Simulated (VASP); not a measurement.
LiPd, 6 atoms in the cell. The cell holds a slab with vacuum, 6 atoms: a = 2.767 Å, b = 2.767 Å, c = 25.372 Å, α = 90.00°, β = 90.00°, γ = 120.00°.  The cell isn't the ideal one: the (0 0 1) slab of LiPd, cut from the database cell, not relaxed.

| Item | Value |
| --- | --- |
| Program | VASP 6.6.1 |
| Task | relaxation of the atoms |
| Functional | PBE |
| Dispersion | ULG |
| Potentials or basis | VASP PAW PBE potentials, release 54 (Pd, Li) |
| Cutoff | 500 eV |
| k mesh | 11 × 11 × 1 |
| Occupations | fermi-dirac, width 0.02 eV |
| Spin | no spin polarisation |
| Dipole correction | yes |
| Further INCAR settings | ALGO = Normal; EDIFF = 1e-06; IBRION = 2; EDIFFG = -0.01; NSW = 60 |

Potentials or basis: VASP PAW PBE potentials, release 54 (Pd, Li).

Command:

```sh
$ cat potpaw_PBE.54/Pd/POTCAR potpaw_PBE.54/Li/POTCAR > POTCAR
$ mpirun -np 1 vasp_std > vasp.out
```

Hardware: 1 thread of Intel(R) Xeon(R) Platinum 8375C CPU @ 2.90GHz (Ice Lake) (shared host).

Problem. How long does it take, and how much memory?

Solution. It took 9.1 min on 1 thread of Intel(R) Xeon(R) Platinum 8375C CPU @ 2.90GHz (Ice Lake), on a shared host, peak memory 0.29 GiB. Counts: scf iterations 113, k points 16, ion steps 10.
